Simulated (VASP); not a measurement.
# LiGa in VASP: notebook

LiGa is run at these levels: PBEsol; tasks: single point.

Everything below comes from runs of VASP 6.6.1. Logs are shortened: lines on timing, memory, paths and dates and some standing lists are left out, and cuts for length are marked.

### Step 1. The cell of the first run

The structure is cubic, space group Fd-3m (No. 227). Conventional cell: a = 6.152 Å, b = 6.152 Å, c = 6.152 Å, α = 90.00°, β = 90.00°, γ = 90.00°. Li (site symmetry -43m) has 4 Li at 2.66 Å and 10 Ga at 2.66 to 3.08 Å within 3.5 Å. Within 3.5 Å of Ga (site symmetry -43m) lie 10 Li at 2.66 to 3.08 Å and 4 Ga at 2.66 Å.

### Step 2. Single point, PBEsol (14.55 Å³/atom)

The input, INCAR:

```
ALGO     = Normal         # electronic algorithm
EDIFF    = 1E-6           # SCF threshold, eV
ENCUT    = 520            # plane-wave cutoff, eV
GGA      = PS             # functional
ISIF     = 2              # what is computed and relaxed
ISMEAR   = 0              # smearing method
LASPH    = T              # aspherical terms in the spheres
LCHARG   = F              # write CHGCAR
LREAL    = F              # projectors in reciprocal space
LWAVE    = F              # write WAVECAR
NBANDS   = 24             # bands
NELM     = 100            # most SCF steps
PREC     = Accurate       # precision mode
SIGMA    = 0.05           # smearing width, eV
```

The input, KPOINTS:

```
k-points
0
Gamma
  8 8 8
```

The input, POSCAR:

```
LiGa
1.0
    0.0000000000      3.0760044726      3.0760044726
    3.0760044726      0.0000000000      3.0760044726
    3.0760044726      3.0760044726      0.0000000000
Li Ga
2 2
Direct
    0.0000000000      0.0000000000      0.0000000000
    0.2500000000      0.2500000000      0.2500000000
    0.5000000000      0.5000000000      0.5000000000
    0.7500000000      0.7500000000      0.7500000000
```

Potentials or basis: VASP PAW PBE potentials, release 64 (Li_sv, Ga_d).

On the command line:

```
cat potpaw_PBE.64/Li_sv/POTCAR potpaw_PBE.64/Ga_d/POTCAR > POTCAR
mpirun -np 1 vasp_std > vasp.out
```

OUTCAR:

```text
EDIFF = 1E-6
   ENCUT = 520
   GGA = PS
   ISIF = 2
   ISMEAR = 0
   LASPH = T
   LREAL = F
   NELM = 100
   PREC = Accurate

 ion  position               nearest neighbor table
   1  0.000  0.000  0.000-   4 2.66   4 2.66   4 2.66   4 2.66
   2  0.250  0.250  0.250-   3 2.66   3 2.66   3 2.66   3 2.66
   3  0.500  0.500  0.500-   2 2.66   2 2.66   2 2.66   2 2.66   4 2.66   4 2.66   4 2.66   4 2.66

   4  0.750  0.750  0.750-   3 2.66   3 2.66   3 2.66   1 2.66   3 2.66   1 2.66   1 2.66   1 2.66

  LATTYP: Found a face centered cubic cell.
 ALAT       =     6.1520089452

  Lattice vectors:

 A1 = (   0.0000000000,   3.0760044726,   3.0760044726)
 A2 = (   3.0760044726,   0.0000000000,   3.0760044726)
 A3 = (   3.0760044726,   3.0760044726,   0.0000000000)

Analysis of symmetry for initial positions (statically):
=====================================================================
 Subroutine PRICEL returns:
 Original cell was already a primitive cell.

 Routine SETGRP: Setting up the symmetry group for a
 face centered cubic supercell.

 Subroutine GETGRP returns: Found 48 space group operations
 (whereof 24 operations were pure point group operations)
 out of a pool of 48 trial point group operations.

The static configuration has the point symmetry T_d .
 The point group associated with its full space group is O_h .

Analysis of symmetry for dynamics (positions and initial velocities):
=====================================================================
 Subroutine PRICEL returns:
 Original cell was already a primitive cell.

 Routine SETGRP: Setting up the symmetry group for a
 face centered cubic supercell.

 Subroutine GETGRP returns: Found 48 space group operations
 (whereof 24 operations were pure point group operations)
 out of a pool of 48 trial point group operations.

The dynamic configuration has the point symmetry T_d .
 The point group associated with its full space group is O_h .

 Subroutine INISYM returns: Found 48 space group operations
 (whereof 24 operations are pure point group operations),
 and found     1 'primitive' translations

----------------------------------------------------------------------------------------

                                     Primitive cell

  volume of cell :      58.2091
[... 89 lines left out ...]
   LSORBIT =      F    spin-orbit coupling
   LASPH  =      T    aspherical Exc in radial PAW
   ENCUT  =  520.0 eV  38.22 Ry    6.18 a.u.   8.09  8.09  8.09*2*pi/ulx,y,z
   NELM   =    100;   NELMIN=  2; NELMDL= -5     # of ELM steps
   EDIFF  = 0.1E-05   stopping-criterion for ELM
   LREAL  =      F    real-space projection
   EDIFFG = 0.1E-04   stopping-criterion for IOM
   NSW    =      0    number of steps for IOM
   IBRION =     -1    ionic relax: 0-MD 1-quasi-New 2-CG
   NFREE  =      0    steps in history (QN), initial steepest desc. (CG)
   ISIF   =      2    stress and relaxation
   ISYM   =      2    0-nonsym 1-usesym 2-fastsym
   POTIM  = 0.5000    time-step for ionic-motion
   TEBEG  =    0.0;   TEEND  =   0.0 temperature during run
   PSTRESS=    0.0 pullay stress
   NELECT =      32.0000    total number of electrons
   NUPDOWN=      -1.0000    fix difference up-down
   EMIN   =  10.00;   EMAX   =-10.00  energy-range for DOS
   EFERMI =   0.00;   METHOD = LEGACY
   ISMEAR =     0;   SIGMA  =   0.05  broadening in eV -4-tet -1-fermi 0-gaus
   EFERMI_NEDOS =   21; number of points for ismear=-14 and -15
   IALGO  =     38    algorithm
   IMIX   =      4    mixing-type and parameters
     AMIX     =   0.40;   BMIX     =  1.00
     AMIX_MAG =   1.60;   BMIX_MAG =  1.00
  volume/ion in A,a.u.               =      14.55        98.20
  Fermi-wavevector in a.u.,A,eV,Ry     =   1.341100  2.534312 24.470751  1.798549
  Thomas-Fermi vector in A             =   2.469360
   LORBIT       =      0    0 simple, 1 ext, 2 COOP (PROOUT), +10 PAW based schemes
   GGA     = PS    functional components
   LHFCALC =     F    Hartree Fock is set to
   AEXX    =    0.0000 exact exchange contribution
   IVDW    =     0    specifies the selected vdW correction
   LEPSILON=     F    determine dielectric tensor
   LRPA    =     F    only Hartree local field effects (RPA)
 non-spin polarized calculation
 Gauss-broadening in eV      SIGMA  =   0.05
  energy-cutoff  :      520.00
  volume of cell :       58.21
 maximum number of plane-waves:      1588
   NGX = 17   NGY = 17   NGZ = 17

 number of electron      31.9999966 magnetization

 Free energy of the ion-electron system (eV)
  ---------------------------------------------------
  ext. energy  EPLUGINS =         0.00000000
  ---------------------------------------------------
  free energy    TOTEN  =       -11.99167456 eV

  energy without entropy =      -11.99004355  energy(sigma->0) =      -11.99085905

 E-fermi :   5.5460     XC(G=0): -10.2843

 val. band max:        5.5165724881   @ k =   0.5000   0.5000   0.0000
 cond. band min:       5.5733279638   @ k =   0.3750   0.0000   0.0000
 fundamental gap:      0.0567554758
 Fermi energy:         5.5459958005

 k-point     1 :       0.0000    0.0000    0.0000
  band No.  band energies     occupation
      1     -41.1659      2.00000
      2     -41.1078      2.00000
      3     -10.0812      2.00000
      4     -10.0812      2.00000
      5     -10.0812      2.00000
      6     -10.0573      2.00000
[... 637 lines left out ...]
     23      14.0633      0.00000
     24      14.4554      0.00000

 [... further k-points ...]

------------------------ aborting loop because EDIFF is reached ----------------------------------------

  FORCE on cell =-STRESS in cart. coord.  units (eV):
  Direction    XX          YY          ZZ          XY          YZ          ZX
  --------------------------------------------------------------------------------------
  -------------------------------------------------------------------------------------
  Total        0.0108128      0.0108128      0.0108128      0.0000000      0.0000000      0.0000000
  in kB        0.2976167      0.2976167      0.2976167      0.0000000      0.0000000      0.0000000
  external PRESSURE =       0.2976167 kB  Pullay stress =       0.0000000 kB

 VOLUME and BASIS-vectors are now :
 -----------------------------------------------------------------------------
  energy-cutoff  :      520.00
  volume of cell :       58.21
      direct lattice vectors                 reciprocal lattice vectors
     0.000000000  3.076004473  3.076004473    -0.162548528  0.162548528  0.162548528
     3.076004473  0.000000000  3.076004473     0.162548528 -0.162548528  0.162548528
     3.076004473  3.076004473  0.000000000     0.162548528  0.162548528 -0.162548528

 POSITION                                       TOTAL-FORCE (eV/Angst)
 -----------------------------------------------------------------------------------
      0.00000      0.00000      0.00000        -0.000000     -0.000000     -0.000000
      1.53800      1.53800      1.53800        -0.000000     -0.000000     -0.000000
      3.07600      3.07600      3.07600         0.000000      0.000000      0.000000
      4.61401      4.61401      4.61401        -0.000000     -0.000000     -0.000000
 -----------------------------------------------------------------------------------
    total drift:                                0.000000     -0.000000      0.000000

  FREE ENERGIE OF THE ION-ELECTRON SYSTEM (eV)
  ---------------------------------------------------
  free  energy   TOTEN  =       -11.9916745565 eV

  energy  without entropy=      -11.9900435518  energy(sigma->0) =      -11.99085905
```

Run time: 29 s. Hardware: 1 thread of Intel Xeon Platinum 8259CL at 2.50GHz (Skylake/Cascade Lake), shared host; peak memory 0.19 GiB.

Results:

| Item | Value |
| --- | --- |
| Free energy | -11.9917 eV |
| Band gap on the k mesh | zero (bands 16 and 17 overlap by 0.50 eV) |

Caveat: the cutoff is under 1.25 times the usual one of these potentials, so pressure, stress and relaxed cells hold a basis-set (Pulay) error; the PAW data sets were made with another functional, which shifts forces and pressure a little.

### Step 3. Single point, PBEsol (14.74 Å³/atom)

This run uses another cell than the first one, of 14.74 Å³/atom.

The input, INCAR:

```
PREC = Accurate ; ENCUT = 520
EDIFF = 1E-6 ; ISMEAR = 0
SIGMA = 0.05 ; LREAL = F
LASPH = T ; NELM = 80
ALGO = Normal ; ISIF = 2
LWAVE = F ; LCHARG = F
GGA = PS ; NBANDS = 24
```

The input, KPOINTS:

```
regular mesh
0
Gamma
  8 8 8
```

The input, POSCAR:

```
LiGa
1.0
    0.0000000000      3.0891613169      3.0891613169
    3.0891613169      0.0000000000      3.0891613169
    3.0891613169      3.0891613169      0.0000000000
Li Ga
2 2
Direct
    0.0000000000      0.0000000000      0.0000000000
    0.2500000000      0.2500000000      0.2500000000
    0.5000000000      0.5000000000      0.5000000000
    0.7500000000      0.7500000000      0.7500000000
```

Potentials or basis: VASP PAW PBE potentials, release 64 (Li_sv, Ga_d).

On the command line:

```
cat potpaw_PBE.64/Li_sv/POTCAR potpaw_PBE.64/Ga_d/POTCAR > POTCAR
mpirun -np 1 vasp_std > vasp.out
```

Wall time 34 s (1 thread of Intel Xeon Platinum 8259CL at 2.50GHz (Skylake/Cascade Lake), shared host); peak memory 0.19 GiB.

It converged, with:

```
Free energy            : -11.9908 eV
Band gap on the k mesh : zero (bands 16 and 17 overlap by 0.54 eV)
```

Levels at points of the mesh, in eV from the Fermi level:
| k point | band 14 | band 15 | band 16 | band 17 | band 18 | band 19 |
| --- | --- | --- | --- | --- | --- | --- |
| (0.00, 0.00, 0.00) | 0.46 | 0.46 | 0.46 | 0.57 | 0.99 | 0.99 |
| (0.50, 0.00, 0.00) | -6.37 | -1.06 | -1.06 | -0.08 | 0.88 | 0.88 |
| (0.50, 0.50, 0.00) | -7.29 | -3.33 | -3.33 | -0.02 | -0.02 | 7.47 |

Caveat: the cutoff is under 1.25 times the usual one of these potentials, so pressure, stress and relaxed cells hold a basis-set (Pulay) error; the PAW data sets were made with another functional, which shifts forces and pressure a little.

### Step 4. Single point, PBEsol (14.84 Å³/atom)

This run uses another cell than the first one, of 14.84 Å³/atom.

The input, INCAR:

```
SYSTEM = LiGa
ALGO = Normal ; EDIFF = 1E-7
ENCUT = 520 ; GGA = PS
ISIF = 2 ; ISMEAR = 0
LASPH = .TRUE. ; LCHARG = .FALSE.
LREAL = .FALSE. ; LWAVE = .FALSE.
NBANDS = 24 ; NELM = 100
PREC = Accurate ; SIGMA = 0.05
```

The input, KPOINTS:

```
k-points
0
G
  8 8 8
  0 0 0
```

The input, POSCAR:

```
LiGa
1.0
    0.0000000000      3.0963759568      3.0963759568
    3.0963759568      0.0000000000      3.0963759568
    3.0963759568      3.0963759568      0.0000000000
Li Ga
2 2
Direct
    0.0000000000      0.0000000000      0.0000000000
    0.2500000000      0.2500000000      0.2500000000
    0.5000000000      0.5000000000      0.5000000000
    0.7500000000      0.7500000000      0.7500000000
```

On the command line:

```
cat potpaw_PBE.64/Li_sv/POTCAR potpaw_PBE.64/Ga_d/POTCAR > POTCAR
mpirun -np 1 vasp_std > vasp.out
```

Wall time 52 s (1 thread of Intel Xeon Platinum 8259CL at 2.50GHz (Skylake/Cascade Lake), shared host); peak memory 0.21 GiB.

Results (log left out):

| Item | Value |
| --- | --- |
| Free energy | -11.9892 eV |
| Band gap on the k mesh | zero (bands 16 and 17 overlap by 0.57 eV) |

Levels at points of the mesh, in eV from the Fermi level:
| k point | band 13 | band 14 | band 15 | band 16 | band 17 | band 18 | band 19 | band 20 |
| --- | --- | --- | --- | --- | --- | --- | --- | --- |
| (0.00, 0.00, 0.00) | -10.48 | 0.47 | 0.47 | 0.47 | 0.53 | 1.00 | 1.00 | 1.00 |
| (0.50, 0.00, 0.00) | -8.81 | -6.33 | -1.03 | -1.03 | -0.09 | 0.89 | 0.89 | 4.95 |
| (0.50, 0.50, 0.00) | -7.26 | -7.26 | -3.29 | -3.29 | -0.02 | -0.02 | 7.45 | 7.45 |

Caveat: the cutoff is under 1.25 times the usual one of these potentials, so pressure, stress and relaxed cells hold a basis-set (Pulay) error; the PAW data sets were made with another functional, which shifts forces and pressure a little.

### Step 5. Single point, PBEsol (15.13 Å³/atom)

This run uses another cell than the first one, of 15.13 Å³/atom.

The input, INCAR:

```
PREC = Accurate
ENCUT = 520
EDIFF = 1E-6
ISMEAR = 0
SIGMA = 0.05
LREAL = False
LASPH = True
NELM = 100
ALGO = Normal
ISIF = 2
LWAVE = False
LCHARG = False
GGA = PS
NBANDS = 24
```

The input, KPOINTS:

```
regular mesh
0
Gamma
  8 8 8
```

The input, POSCAR:

```
LiGa
1.0
    0.0000000000      3.1164828576      3.1164828576
    3.1164828576      0.0000000000      3.1164828576
    3.1164828576      3.1164828576      0.0000000000
Li Ga
2 2
Direct
    0.0000000000      0.0000000000      0.0000000000
    0.2500000000      0.2500000000      0.2500000000
    0.5000000000      0.5000000000      0.5000000000
    0.7500000000      0.7500000000      0.7500000000
```

Potentials or basis: VASP PAW PBE potentials, release 64 (Li_sv, Ga_d).

On the command line:

```
cat potpaw_PBE.64/Li_sv/POTCAR potpaw_PBE.64/Ga_d/POTCAR > POTCAR
mpirun -np 1 vasp_std > vasp.out
```

OUTCAR:

```text
PREC = Accurate
   ENCUT = 520
   EDIFF = 1E-6
   ISMEAR = 0
   LREAL = False
   LASPH = True
   NELM = 100
   ISIF = 2
   GGA = PS

 ion  position               nearest neighbor table
   1  0.000  0.000  0.000-   4 2.70   4 2.70   4 2.70   4 2.70
   2  0.250  0.250  0.250-   3 2.70   3 2.70   3 2.70   3 2.70
   3  0.500  0.500  0.500-   2 2.70   2 2.70   2 2.70   2 2.70   4 2.70   4 2.70   4 2.70   4 2.70

   4  0.750  0.750  0.750-   3 2.70   3 2.70   3 2.70   1 2.70   3 2.70   1 2.70   1 2.70   1 2.70

  LATTYP: Found a face centered cubic cell.
 ALAT       =     6.2329657152

  Lattice vectors:

 A1 = (   0.0000000000,   3.1164828576,   3.1164828576)
 A2 = (   3.1164828576,   0.0000000000,   3.1164828576)
 A3 = (   3.1164828576,   3.1164828576,   0.0000000000)

Analysis of symmetry for initial positions (statically):
=====================================================================
 Subroutine PRICEL returns:
 Original cell was already a primitive cell.

 Routine SETGRP: Setting up the symmetry group for a
 face centered cubic supercell.

 Subroutine GETGRP returns: Found 48 space group operations
 (whereof 24 operations were pure point group operations)
 out of a pool of 48 trial point group operations.

The static configuration has the point symmetry T_d .
 The point group associated with its full space group is O_h .

Analysis of symmetry for dynamics (positions and initial velocities):
=====================================================================
 Subroutine PRICEL returns:
 Original cell was already a primitive cell.

 Routine SETGRP: Setting up the symmetry group for a
 face centered cubic supercell.

 Subroutine GETGRP returns: Found 48 space group operations
 (whereof 24 operations were pure point group operations)
 out of a pool of 48 trial point group operations.

The dynamic configuration has the point symmetry T_d .
[... 121 lines left out ...]
   IALGO  =     38    algorithm
   IMIX   =      4    mixing-type and parameters
     AMIX     =   0.40;   BMIX     =  1.00
     AMIX_MAG =   1.60;   BMIX_MAG =  1.00
  volume/ion in A,a.u.               =      15.13       102.13
  Fermi-wavevector in a.u.,A,eV,Ry     =   1.323681  2.501395 23.839204  1.752132
  Thomas-Fermi vector in A             =   2.453271
   LORBIT       =      0    0 simple, 1 ext, 2 COOP (PROOUT), +10 PAW based schemes
   GGA     = PS    functional components
   LHFCALC =     F    Hartree Fock is set to
   AEXX    =    0.0000 exact exchange contribution
   IVDW    =     0    specifies the selected vdW correction
   LEPSILON=     F    determine dielectric tensor
   LRPA    =     F    only Hartree local field effects (RPA)
 non-spin polarized calculation
 Gauss-broadening in eV      SIGMA  =   0.05
  energy-cutoff  :      520.00
  volume of cell :       60.54
 maximum number of plane-waves:      1660
 NGX is ok and might be reduce to    36
   NGX = 17   NGY = 17   NGZ = 17

 number of electron      31.9999999 magnetization

 Free energy of the ion-electron system (eV)
  ---------------------------------------------------
  ext. energy  EPLUGINS =         0.00000000
  ---------------------------------------------------
  free energy    TOTEN  =       -11.98060717 eV

  energy without entropy =      -11.97963428  energy(sigma->0) =      -11.98012073

 E-fermi :   5.1618     XC(G=0): -10.1123

 val. band max:        5.1578599119   @ k =   0.5000   0.5000   0.0000
 cond. band min:       5.2178723790   @ k =   0.3750   0.3750   0.0000
 fundamental gap:      0.0600124671
 Fermi energy:         5.1618016664

 k-point     1 :       0.0000    0.0000    0.0000
  band No.  band energies     occupation
      1     -41.5010      2.00000
      2     -41.4509      2.00000
      3     -10.3181      2.00000
      4     -10.3181      2.00000
      5     -10.3181      2.00000
      6     -10.2957      2.00000
[... 637 lines left out ...]
     23      13.5169      0.00000
     24      13.8736      0.00000

 [... further k-points ...]

------------------------ aborting loop because EDIFF is reached ----------------------------------------

  FORCE on cell =-STRESS in cart. coord.  units (eV):
  Direction    XX          YY          ZZ          XY          YZ          ZX
  --------------------------------------------------------------------------------------
  -------------------------------------------------------------------------------------
  Total       -0.6322391     -0.6322391     -0.6322391      0.0000000     -0.0000000      0.0000000
  in kB      -16.7327640    -16.7327640    -16.7327640      0.0000000     -0.0000000      0.0000000
  external PRESSURE =     -16.7327640 kB  Pullay stress =       0.0000000 kB

 VOLUME and BASIS-vectors are now :
 -----------------------------------------------------------------------------
  energy-cutoff  :      520.00
  volume of cell :       60.54
      direct lattice vectors                 reciprocal lattice vectors
     0.000000000  3.116482858  3.116482858    -0.160437269  0.160437269  0.160437269
     3.116482858  0.000000000  3.116482858     0.160437269 -0.160437269  0.160437269
     3.116482858  3.116482858  0.000000000     0.160437269  0.160437269 -0.160437269

 POSITION                                       TOTAL-FORCE (eV/Angst)
 -----------------------------------------------------------------------------------
      0.00000      0.00000      0.00000        -0.000000     -0.000000     -0.000000
      1.55824      1.55824      1.55824         0.000000      0.000000      0.000000
      3.11648      3.11648      3.11648         0.000000      0.000000      0.000000
      4.67472      4.67472      4.67472        -0.000000     -0.000000     -0.000000
 -----------------------------------------------------------------------------------
    total drift:                                0.000000      0.000000      0.000000

  FREE ENERGIE OF THE ION-ELECTRON SYSTEM (eV)
  ---------------------------------------------------
  free  energy   TOTEN  =       -11.9806071706 eV

  energy  without entropy=      -11.9796342829  energy(sigma->0) =      -11.98012073
```

Run time: 46 s. Hardware: 1 thread of Intel Xeon Platinum 8259CL at 2.50GHz (Skylake/Cascade Lake), shared host; peak memory 0.21 GiB.

Results:

* Free energy: -11.9806 eV
* Band gap on the k mesh: zero (bands 16 and 17 overlap by 0.63 eV)

Caveat: the cutoff is under 1.25 times the usual one of these potentials, so pressure, stress and relaxed cells hold a basis-set (Pulay) error; the PAW data sets were made with another functional, which shifts forces and pressure a little.

(Continued in part 2 of 2.)

The gap in the log of VASP goes by the Fermi energy; the results here count the filled bands.